The frequency of an optical phonon is fixed by the stiffness of the bonds it strains and the masses it moves. In cubic B20 FeSi the lowest infrared mode is mostly iron motion, the highest mostly silicon. Both are computed too high, and the lowest is proportionally the worse, too high by about 16 % with either functional.

The measured energies are features in the 10 K reflectivity of single crystals, reported in "Suppressed reflectivity due to spin-controlled localization in a magnetic semiconductor" (2005, arXiv:cond-mat/0511665).

| quantity, as the paper describes it | measured | unit | conditions | method | source |
| --- | --- | --- | --- | --- | --- |
| infrared mode: optical phonon, lowest of four seen in reflectivity (approximate) | ≈202 (printed as 25 meV) | cm⁻¹ | 10 K | infrared reflectivity | this paper |
| infrared mode: optical phonon, highest of four seen in reflectivity (approximate) | ≈452 (printed as 56 meV) | cm⁻¹ | 10 K | infrared reflectivity | this paper |

They are approximate. Rounding to whole meV alone allows 4 cm⁻¹, and one set serves FeSi, CoSi, MnSi and the Co-doped alloys. This sharing is probably not the culprit: as recalled to two figures, FeSi's own outermost modes lie near 200 and 450 cm⁻¹. The paper doesn't call its values transverse frequencies. An ordinary phonon feature read between the transverse and longitudinal frequencies would make the true miss larger, though the asymmetric lines seen in the semiconducting samples leave the sign less certain.

Two functionals were tried in VASP 6.6.1: LDA, expected to bind too tightly, and PBEsol, designed for better cells of solids at similar cost.

| quantity | unit | measured | LDA: value, miss | PBEsol: value, miss |
| --- | --- | --- | --- | --- |
| Lowest infrared phonon, T(1) TO | cm⁻¹ | ≈202 | 234.2, +32.5 | 234.2, +32.6 |
| Highest infrared phonon, T(5) TO | cm⁻¹ | ≈452 | 488.0, +36.4 | 481.4, +29.7 |
| CPU time of the runs behind the values | min |  | 51 (Xeon 8488C) | 31 (Xeon 8488C) |

Symmetry allows five infrared triplets, of which four were seen. Matching either outer feature to the next triplet inward would give a miss of about 70 cm⁻¹ or more, so the pairing is reasonable.

The PBEsol run first re-relaxes the cell (`ISIF = 3`), then displaces atoms by 0.015 Å (`IBRION = 6`, `POTIM`). The tabled modes are lines 1–3 and 17–19 of the frequency list.

Input file:

```
=== INCAR.step1 ===
SYSTEM = FeSi
PREC = Accurate ; ENCUT = 600
EDIFF = 1E-8 ; ISMEAR = 0
SIGMA = 0.03 ; LREAL = .FALSE.
LASPH = .TRUE. ; NELM = 80
ALGO = Fast ; ISIF = 3
LWAVE = .FALSE. ; LCHARG = .FALSE.
GGA = PS ; KPAR = 2
IBRION = 2 ; NSW = 40
EDIFFG = -0.002
=== INCAR.step2 ===
SYSTEM = FeSi
PREC = Accurate ; ENCUT = 600
EDIFF = 1E-8 ; ISMEAR = 0
SIGMA = 0.03 ; LREAL = .FALSE.
LASPH = .TRUE. ; NELM = 80
ALGO = Fast ; ISIF = 2
LWAVE = .FALSE. ; LCHARG = .FALSE.
GGA = PS ; KPAR = 2
IBRION = 6 ; NFREE = 2
POTIM = 0.015 ; NSW = 1
=== KPOINTS ===
Automatic mesh
0
G
  8 8 8
  0 0 0
=== POSCAR at the start ===
FeSi
1.0
    4.4062665076      0.0000000000      0.0000000000
   -0.0000000000      4.4062665076      0.0000000000
    0.0000000000     -0.0000000000      4.4062665076
  Fe              Si
     4     4
Direct
     0.1372158926830286    0.1372158926830286    0.1372158926830286
     0.3627841073169713    0.8627841073169714    0.6372158926830286
     0.6372158926830286    0.3627841073169713    0.8627841073169714
     0.8627841073169714    0.6372158926830286    0.3627841073169713
     0.8410393182158028    0.8410393182158028    0.8410393182158028
     0.6589606817841972    0.1589606817841972    0.3410393182158027
     0.3410393182158027    0.6589606817841972    0.1589606817841972
     0.1589606817841972    0.3410393182158027    0.6589606817841972
=== PAW datasets ===
Fe Si (PBE set)
[the cell comes from an earlier relaxation]
```

Launched with:

```
cp INCAR.step1 INCAR
mpirun -np 2 vasp_std > vasp.out
cp CONTCAR POSCAR
cp INCAR.step2 INCAR
mpirun -np 2 vasp_std > vasp.out
```

What it prints ([...] marks what is left out):

```
--- OSZICAR ---
[last line of the first step]
   4 F= -.63821695E+02 E0= -.63821688E+02  d E =-.163616E-05
--- OUTCAR ---
 The point group associated with its full space group is T   .
 Subroutine INISYM returns: Found 12 space group operations
 Found     45 irreducible k-points:
[...]
   1 f  =   14.431964 THz    90.678705 2PiTHz  481.398505 cm-1    59.685781 meV
   2 f  =   14.431964 THz    90.678705 2PiTHz  481.398505 cm-1    59.685781 meV
   3 f  =   14.431964 THz    90.678705 2PiTHz  481.398505 cm-1    59.685781 meV
   4 f  =   12.407063 THz    77.955877 2PiTHz  413.855081 cm-1    51.311467 meV
   5 f  =   11.297313 THz    70.983109 2PiTHz  376.837790 cm-1    46.721910 meV
   6 f  =   11.297313 THz    70.983109 2PiTHz  376.837790 cm-1    46.721910 meV
   7 f  =   11.297313 THz    70.983109 2PiTHz  376.837790 cm-1    46.721910 meV
   8 f  =   10.627568 THz    66.774982 2PiTHz  354.497524 cm-1    43.952072 meV
   9 f  =   10.627568 THz    66.774982 2PiTHz  354.497524 cm-1    43.952072 meV
  10 f  =   10.567412 THz    66.397010 2PiTHz  352.490934 cm-1    43.703286 meV
  11 f  =   10.567412 THz    66.397010 2PiTHz  352.490934 cm-1    43.703286 meV
  12 f  =   10.567412 THz    66.397010 2PiTHz  352.490934 cm-1    43.703286 meV
  13 f  =    9.179690 THz    57.677691 2PiTHz  306.201488 cm-1    37.964129 meV
  14 f  =    9.179690 THz    57.677691 2PiTHz  306.201488 cm-1    37.964129 meV
  15 f  =    9.179690 THz    57.677691 2PiTHz  306.201488 cm-1    37.964129 meV
  16 f  =    7.492076 THz    47.074103 2PiTHz  249.908760 cm-1    30.984723 meV
  17 f  =    7.021424 THz    44.116908 2PiTHz  234.209494 cm-1    29.038263 meV
  18 f  =    7.021424 THz    44.116908 2PiTHz  234.209494 cm-1    29.038263 meV
  19 f  =    7.021424 THz    44.116908 2PiTHz  234.209494 cm-1    29.038263 meV
  20 f  =    6.382672 THz    40.103514 2PiTHz  212.903037 cm-1    26.396600 meV
  21 f  =    6.382672 THz    40.103514 2PiTHz  212.903037 cm-1    26.396600 meV
  22 f/i=    0.001083 THz     0.006804 2PiTHz    0.036121 cm-1     0.004478 meV
  23 f/i=    0.001083 THz     0.006804 2PiTHz    0.036121 cm-1     0.004478 meV
  24 f/i=    0.001083 THz     0.006804 2PiTHz    0.036121 cm-1     0.004478 meV
```

It took 16 min of wall time (31 min of CPU time) on 2 MPI ranks of Intel Xeon Platinum 8488C (Sapphire Rapids), shared host; peak memory 1 GiB.

The LDA run repeats this in its own, smaller cell.

The input, as changes against the previous one (- removed, + added):

```diff
-INCAR.step1: ALGO = Fast
+INCAR.step1: ALGO = Normal
-INCAR.step1: GGA = PS
+INCAR.step1: GGA = CA
-INCAR.step2: ALGO = Fast
+INCAR.step2: ALGO = Normal
-INCAR.step2: GGA = PS
+INCAR.step2: GGA = CA
-POSCAR: 4.40627 0.00000 0.00000
-POSCAR: -0.00000 4.40627 0.00000
-POSCAR: 0.00000 -0.00000 4.40627
+POSCAR: 4.37259 0.00000 0.00000
+POSCAR: -0.00000 4.37259 -0.00000
+POSCAR: -0.00000 -0.00000 4.37259
-POSCAR: 0.13722 0.13722 0.13722
-POSCAR: 0.36278 0.86278 0.63722
-POSCAR: 0.63722 0.36278 0.86278
-POSCAR: 0.86278 0.63722 0.36278
-POSCAR: 0.84104 0.84104 0.84104
-POSCAR: 0.65896 0.15896 0.34104
-POSCAR: 0.34104 0.65896 0.15896
-POSCAR: 0.15896 0.34104 0.65896
-PAW: Fe Si (PBE set)
+POSCAR: 0.13715 0.13715 0.13715
+POSCAR: 0.36285 0.86285 0.63715
+POSCAR: 0.63715 0.36285 0.86285
+POSCAR: 0.86285 0.63715 0.36285
+POSCAR: 0.84085 0.84085 0.84085
+POSCAR: 0.65915 0.15915 0.34085
+POSCAR: 0.34085 0.65915 0.15915
+POSCAR: 0.15915 0.34085 0.65915
+PAW: Fe Si (LDA set)
```

Run as:

```
cp INCAR.step1 INCAR
mpirun -np 2 vasp_std > vasp.out
cp CONTCAR POSCAR
cp INCAR.step2 INCAR
mpirun -np 2 vasp_std > vasp.out
```

Output ([...] marks what is left out):

```
--- OSZICAR ---
[last line of the first step]
   7 F= -.66555597E+02 E0= -.66555583E+02  d E =-.142748E-05
--- OUTCAR ---
 The point group associated with its full space group is T   .
 Subroutine INISYM returns: Found 12 space group operations
 Found     45 irreducible k-points:
[...]
   1 f  =   14.630521 THz    91.926278 2PiTHz  488.021666 cm-1    60.506948 meV
   2 f  =   14.630521 THz    91.926278 2PiTHz  488.021666 cm-1    60.506948 meV
   3 f  =   14.630521 THz    91.926278 2PiTHz  488.021666 cm-1    60.506948 meV
   4 f  =   12.524149 THz    78.691548 2PiTHz  417.760636 cm-1    51.795694 meV
   5 f  =   11.476585 THz    72.109510 2PiTHz  382.817670 cm-1    47.463320 meV
   6 f  =   11.476585 THz    72.109510 2PiTHz  382.817670 cm-1    47.463320 meV
   7 f  =   11.476585 THz    72.109510 2PiTHz  382.817670 cm-1    47.463320 meV
   8 f  =   10.791895 THz    67.807475 2PiTHz  359.978861 cm-1    44.631670 meV
   9 f  =   10.791895 THz    67.807475 2PiTHz  359.978861 cm-1    44.631670 meV
  10 f  =   10.708967 THz    67.286421 2PiTHz  357.212673 cm-1    44.288707 meV
  11 f  =   10.708967 THz    67.286421 2PiTHz  357.212673 cm-1    44.288707 meV
  12 f  =   10.708967 THz    67.286421 2PiTHz  357.212673 cm-1    44.288707 meV
  13 f  =    9.316064 THz    58.534558 2PiTHz  310.750456 cm-1    38.528129 meV
  14 f  =    9.316064 THz    58.534558 2PiTHz  310.750456 cm-1    38.528129 meV
  15 f  =    9.316064 THz    58.534558 2PiTHz  310.750456 cm-1    38.528129 meV
  16 f  =    7.558936 THz    47.494197 2PiTHz  252.138971 cm-1    31.261234 meV
  17 f  =    7.020515 THz    44.111199 2PiTHz  234.179186 cm-1    29.034506 meV
  18 f  =    7.020515 THz    44.111199 2PiTHz  234.179186 cm-1    29.034506 meV
  19 f  =    7.020515 THz    44.111199 2PiTHz  234.179186 cm-1    29.034506 meV
  20 f  =    6.439105 THz    40.458089 2PiTHz  214.785416 cm-1    26.629986 meV
  21 f  =    6.439105 THz    40.458089 2PiTHz  214.785416 cm-1    26.629986 meV
  22 f/i=    0.000778 THz     0.004886 2PiTHz    0.025940 cm-1     0.003216 meV
  23 f/i=    0.000778 THz     0.004886 2PiTHz    0.025940 cm-1     0.003216 meV
  24 f/i=    0.000778 THz     0.004886 2PiTHz    0.025940 cm-1     0.003216 meV
```

It took 26 min of wall time (51 min of CPU time) on 2 MPI ranks of Intel Xeon Platinum 8488C (Sapphire Rapids), shared host; peak memory 0.97 GiB.

Smearing deserves suspicion in a semiconductor with a measured gap of only 60 meV, but the computed gaps on this mesh are 0.13 to 0.14 eV and `F` and `E0` differ by at most 14 µeV, so the occupations are almost whole numbers. A denser k-mesh would test what remains; an error of 30 cm⁻¹ from that source seems unlikely.

The cell is a stronger suspect. The starting structure, at 4.551 Å, is too long to serve as a reference; the usual room-temperature value, recalled, is 4.49 Å. PBEsol gives 4.406 Å and LDA 4.373 Å, volumes about 5.5 and 7.6 % too small, and somewhat less so against the slightly smaller cell at 10 K. Such a shortfall would be large for PBEsol in a main-group semiconductor, though as recalled it is common in iron and its compounds. r2SCAN relaxes to 4.405 Å, which speaks against a slip in one run, though all three use the same kind of Fe and Si datasets. Electron correlation missing from all three is a possible cause, not a demonstrated one.

With a Grüneisen parameter near 1, a recalled figure typical of covalent semiconductors and on the low side for iron compounds, compression would supply most of the 7–8 % excess in the highest mode. The two runs suggest less: from PBEsol to LDA the volume falls by 2.3 % and this mode rises by only 1.4 %, though the functional changes too. The lowest mode doesn't move at all, and its excess would need a parameter of 2 to 3, high but not impossible for such a compound. Zero-point anharmonicity, absent here, might remove a little more, by a recalled rule of thumb a few per cent at the very most. These runs therefore leave the lowest mode unexplained; PBEsol phonons in the measured cell would isolate the effect of volume.

The paper's two middle features, at 40 and 43 meV, offer a further test. If the second triplet is the unseen one, all four PBEsol energies are 3.7–4.0 meV too high. If instead it is the 40 meV feature, PBEsol puts it 2.0 meV too low and the common offset disappears. Raman spectra, in which all five triplets are allowed, could decide.

For these two functionals, the measurement can show that both make the outer modes too stiff, by far more than its rounding. It gives PBEsol only a slight edge: they agree on the lowest mode, and on the highest PBEsol is nearer by 6.6 cm⁻¹, which is small beside the miss that both share.

2 further measured values of the paper are in no table here: no computed quantity was matched to them for the same kind, units and conditions.

Results with PBE are not shown here.
